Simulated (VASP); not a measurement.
# CaI (P3m1) in VASP: single point with PBE

Aim: the single point of CaI with PBE.

Everything below comes from runs of VASP 6.6.1. Logs are shortened: lines on timing, memory, paths and dates and some standing lists are left out, and cuts for length are marked.

## Step 1: The cell of the first run

The structure is trigonal, space group P3m1 (No. 156). The conventional cell has a = 3.929 Å, b = 3.929 Å, c = 4.611 Å, α = 90.00°, β = 90.00°, γ = 120.00°. Within 4.1 Å of Ca (site symmetry 3m) lie 6 I at 3.09 to 3.38 Å and 6 Ca at 3.93 Å. Within 4.1 Å of I (site symmetry 3m) lie 6 Ca at 3.09 to 3.38 Å and 6 I at 3.93 Å.

## Step 2: Single point, PBE (strained and its atoms moved)

The input, INCAR:

```
PREC = Accurate
ENCUT = 520
EDIFF = 1E-6
ISMEAR = 0
SIGMA = 0.1
LREAL = F
LASPH = T
NELM = 100
ALGO = Normal
ISIF = 2
LWAVE = F
LCHARG = T
GGA = PE
LELF = T
LVHAR = T
NBANDS = 16
```

The input, KPOINTS:

```
Automatic mesh
0
Gamma
  12 12 8
```

The input, POSCAR:

```
CaI
1.0
    3.9292782619      0.0000000000      0.0000000000
   -1.9646391309      3.4028547933      0.0000000000
    0.0000000000      0.0000000000      4.6107337667
Ca I
1 1
Direct
    0.0000000000      0.0000000000      0.5218520533
    0.6666666700      0.3333333300     -0.0218520533
```

Potentials or basis: VASP PAW PBE potentials, release 64 (Ca_sv, I).

Started as:

```sh
> cat potpaw_PBE.64/Ca_sv/POTCAR potpaw_PBE.64/I/POTCAR > POTCAR
> mpirun -np 1 vasp_std > vasp.out
```

OUTCAR:

```text
PREC = Accurate
   ENCUT = 520
   EDIFF = 1E-6
   ISMEAR = 0
   LREAL = F
   LASPH = T
   NELM = 100
   ISIF = 2
   GGA = PE

 ion  position               nearest neighbor table
   1  0.000  0.000  0.522-   2 3.09   2 3.09   2 3.09
   2  0.667  0.333  0.978-   1 3.09   1 3.09   1 3.09

  LATTYP: Found a hexagonal cell.
 ALAT       =     3.9292782619
 C/A-ratio  =     1.1734301975

  Lattice vectors:

 A1 = (   3.9292782619,   0.0000000000,   0.0000000000)
 A2 = (  -1.9646391309,   3.4028547933,   0.0000000000)
 A3 = (   0.0000000000,   0.0000000000,   4.6107337667)

Analysis of symmetry for initial positions (statically):
=====================================================================
 Subroutine PRICEL returns:
 Original cell was already a primitive cell.

 Routine SETGRP: Setting up the symmetry group for a
 hexagonal supercell.

 Subroutine GETGRP returns: Found  6 space group operations
 (whereof  6 operations were pure point group operations)
 out of a pool of 24 trial point group operations.

The static configuration has the point symmetry C_3v.

Analysis of symmetry for dynamics (positions and initial velocities):
=====================================================================
 Subroutine PRICEL returns:
 Original cell was already a primitive cell.

 Routine SETGRP: Setting up the symmetry group for a
 hexagonal supercell.

 Subroutine GETGRP returns: Found  6 space group operations
 (whereof  6 operations were pure point group operations)
 out of a pool of 24 trial point group operations.

The dynamic configuration has the point symmetry C_3v.

 Subroutine INISYM returns: Found  6 space group operations
 (whereof  6 operations are pure point group operations),
 and found     1 'primitive' translations

----------------------------------------------------------------------------------------

                                     Primitive cell

  volume of cell :      61.6490

  direct lattice vectors                    reciprocal lattice vectors
     3.929278262  0.000000000  0.000000000     0.254499665  0.146935450  0.000000000
    -1.964639131  3.402854793  0.000000000     0.000000000  0.293870900  0.000000000
     0.000000000  0.000000000  4.610733767     0.000000000  0.000000000  0.216885218

  length of vectors
[... 73 lines left out ...]
   PREC   = accura    normal or accurate (medium, high low for compatibility)
   ISTART =      0    job   : 0-new  1-cont  2-samecut
   ICHARG =      2    charge: 1-file 2-atom 10-const
   ISPIN  =      1    spin polarized calculation?
   LNONCOLLINEAR =      F non collinear calculations
   LSORBIT =      F    spin-orbit coupling
   LASPH  =      T    aspherical Exc in radial PAW
   ENCUT  =  520.0 eV  38.22 Ry    6.18 a.u.   7.31  7.31  8.57*2*pi/ulx,y,z
   NELM   =    100;   NELMIN=  2; NELMDL= -5     # of ELM steps
   EDIFF  = 0.1E-05   stopping-criterion for ELM
   LREAL  =      F    real-space projection
   EDIFFG = 0.1E-04   stopping-criterion for IOM
   NSW    =      0    number of steps for IOM
   IBRION =     -1    ionic relax: 0-MD 1-quasi-New 2-CG
   NFREE  =      0    steps in history (QN), initial steepest desc. (CG)
   ISIF   =      2    stress and relaxation
   ISYM   =      2    0-nonsym 1-usesym 2-fastsym
   POTIM  = 0.5000    time-step for ionic-motion
   TEBEG  =    0.0;   TEEND  =   0.0 temperature during run
   PSTRESS=    0.0 pullay stress
   NELECT =      17.0000    total number of electrons
   NUPDOWN=      -1.0000    fix difference up-down
   EMIN   =  10.00;   EMAX   =-10.00  energy-range for DOS
   EFERMI =   0.00;   METHOD = LEGACY
   ISMEAR =     0;   SIGMA  =   0.10  broadening in eV -4-tet -1-fermi 0-gaus
   EFERMI_NEDOS =   21; number of points for ismear=-14 and -15
   IALGO  =     38    algorithm
   IMIX   =      4    mixing-type and parameters
     AMIX     =   0.40;   BMIX     =  1.00
     AMIX_MAG =   1.60;   BMIX_MAG =  1.00
  volume/ion in A,a.u.               =      30.82       208.01
  Fermi-wavevector in a.u.,A,eV,Ry     =   1.065571  2.013637 15.448620  1.135442
  Thomas-Fermi vector in A             =   2.201127
   LORBIT       =      0    0 simple, 1 ext, 2 COOP (PROOUT), +10 PAW based schemes
   GGA     = PE    functional components
   LHFCALC =     F    Hartree Fock is set to
   AEXX    =    0.0000 exact exchange contribution
   IVDW    =     0    specifies the selected vdW correction
   LEPSILON=     F    determine dielectric tensor
   LRPA    =     F    only Hartree local field effects (RPA)
 non-spin polarized calculation
 Gauss-broadening in eV      SIGMA  =   0.10
  energy-cutoff  :      520.00
  volume of cell :       61.65
 maximum number of plane-waves:      1691
 NGX is ok and might be reduce to    30
   NGX = 15   NGY = 15   NGZ = 17

 number of electron      16.9999997 magnetization

 Free energy of the ion-electron system (eV)
  ---------------------------------------------------
  ext. energy  EPLUGINS =         0.00000000
  ---------------------------------------------------
  free energy    TOTEN  =        -5.26760434 eV

  energy without entropy =       -5.25345337  energy(sigma->0) =       -5.26052885

 E-fermi :   6.2859     XC(G=0):  -9.1077

 val. band max:        6.2841425685   @ k =   0.3333   0.2500   0.3750
 cond. band min:       6.2904459057   @ k =  -0.2500  -0.4167   0.3750
 fundamental gap:      0.0063033373
 Fermi energy:         6.2859152399

 k-point     1 :       0.0000    0.0000    0.0000
  band No.  band energies     occupation
      1     -35.7712      2.00000
      2     -16.8744      2.00000
      3     -16.7407      2.00000
      4     -16.7407      2.00000
      5      -9.0249      2.00000
      6       1.2441      2.00000
[... 433 lines left out ...]
      3     -16.7726      2.00000
      4     -16.7475      2.00000
      5      -8.8318      2.00000
      6       0.9741      2.00000
[... 8 lines left out ...]
     15      11.1026      0.00000
     16      12.5421      0.00000

 [... further k-points ...]
[... 5 lines left out ...]
  --------------------------------------------------------------------------------------
  -------------------------------------------------------------------------------------
  Total        1.6759826      1.6759826      0.6758415      0.0000000      0.0000000     -0.0000000
  in kB       43.5565857     43.5565857     17.5642327      0.0000000      0.0000000     -0.0000000
  external PRESSURE =      34.8924680 kB  Pullay stress =       0.0000000 kB

 VOLUME and BASIS-vectors are now :
 -----------------------------------------------------------------------------
  energy-cutoff  :      520.00
  volume of cell :       61.65
      direct lattice vectors                 reciprocal lattice vectors
     3.929278262  0.000000000  0.000000000     0.254499665  0.146935450  0.000000000
    -1.964639131  3.402854793  0.000000000     0.000000000  0.293870900  0.000000000
     0.000000000  0.000000000  4.610733767     0.000000000  0.000000000  0.216885218

 POSITION                                       TOTAL-FORCE (eV/Angst)
 -----------------------------------------------------------------------------------
      0.00000      0.00000      2.40612         0.000000     -0.000000     -0.600704
      1.96464      1.13428      4.50998        -0.000000      0.000000      0.600704
 -----------------------------------------------------------------------------------
    total drift:                               -0.000010      0.000006     -0.000226

  FREE ENERGIE OF THE ION-ELECTRON SYSTEM (eV)
  ---------------------------------------------------
  free  energy   TOTEN  =        -5.2676043382 eV

  energy  without entropy=       -5.2534533705  energy(sigma->0) =       -5.26052885
```

OSZICAR:

```text
N       E                     dE             d eps       ncg     rms          rms(c)
DAV:   1     0.119658996058E+03    0.11966E+03   -0.76916E+03  4192   0.922E+02
DAV:   2     0.145817235778E+01   -0.11820E+03   -0.11344E+03  5240   0.247E+02
DAV:   3    -0.526901957895E+01   -0.67272E+01   -0.66806E+01  7904   0.496E+01
DAV:   4    -0.537060580226E+01   -0.10159E+00   -0.10145E+00  4736   0.608E+00
DAV:   5    -0.537347527380E+01   -0.28695E-02   -0.28692E-02  6872   0.834E-01    0.447E+00
DAV:   6    -0.527429970628E+01    0.99176E-01   -0.15689E-01  5272   0.299E+00    0.276E+00
DAV:   7    -0.526783773886E+01    0.64620E-02   -0.75860E-02  5520   0.212E+00    0.791E-01
DAV:   8    -0.526751832019E+01    0.31942E-03   -0.97115E-03  4952   0.900E-01    0.106E-01
DAV:   9    -0.526757663014E+01   -0.58310E-04   -0.52414E-04  6584   0.158E-01    0.479E-02
DAV:  10    -0.526759771751E+01   -0.21087E-04   -0.39221E-05  4384   0.513E-02    0.141E-02
DAV:  11    -0.526760382733E+01   -0.61098E-05   -0.81211E-06  5760   0.208E-02    0.514E-03
DAV:  12    -0.526760433816E+01   -0.51083E-06   -0.70164E-07  3216   0.719E-03
   1 F= -.52676043E+01 E0= -.52605289E+01  d E =-.141510E-01
```

stdout:

```text
POSCAR found type information on POSCAR CaI
 POSCAR found :  2 types and       2 ions
 scaLAPACK will be used
 LDA part: xc-table for (Slater+PW92), standard interpolation
 POSCAR, INCAR and KPOINTS ok, starting setup
 FFT: planning ... GRIDC
 FFT: planning ... GRID_SOFT
 FFT: planning ... GRID
 WAVECAR not read
 entering main loop
```

Run time: 2 min. Hardware: 1 thread of Intel Xeon Platinum 8259CL at 2.50GHz (Skylake/Cascade Lake), shared host; peak memory 0.28 GiB.

Results:

```
Free energy   : -5.2676 eV
Pressure      : 3.5 GPa
Largest force : 0.601 eV/Å
```

Forces on the atoms (eV/Å):
```
Ca   0.000  0.000 -0.601
I    0.000  0.000  0.601
```

Levels at points of the mesh, in eV from the Fermi level:
```csv
k point,band 7,band 8,band 9,band 10,band 11,band 12
"(0.00, 0.00, 0.00)",-3.24,-3.24,-1.56,1.26,2.46,2.46
"(0.50, 0.00, 0.00)",-4.77,-3.90,-0.18,1.24,2.20,2.26
"(0.00, 0.00, 0.50)",-3.14,-3.14,1.32,1.74,1.74,2.62
"(0.50, 0.00, 0.50)",-5.58,-4.09,-0.56,1.84,2.41,3.72
```

Caveat: the cell differs from its parent crystal (strained and its atoms moved); spin-orbit coupling is left out, which moves the levels of the heavy elements; an odd number of electrons without spin polarisation forces a metal; a magnetic or distorted state may lie lower.
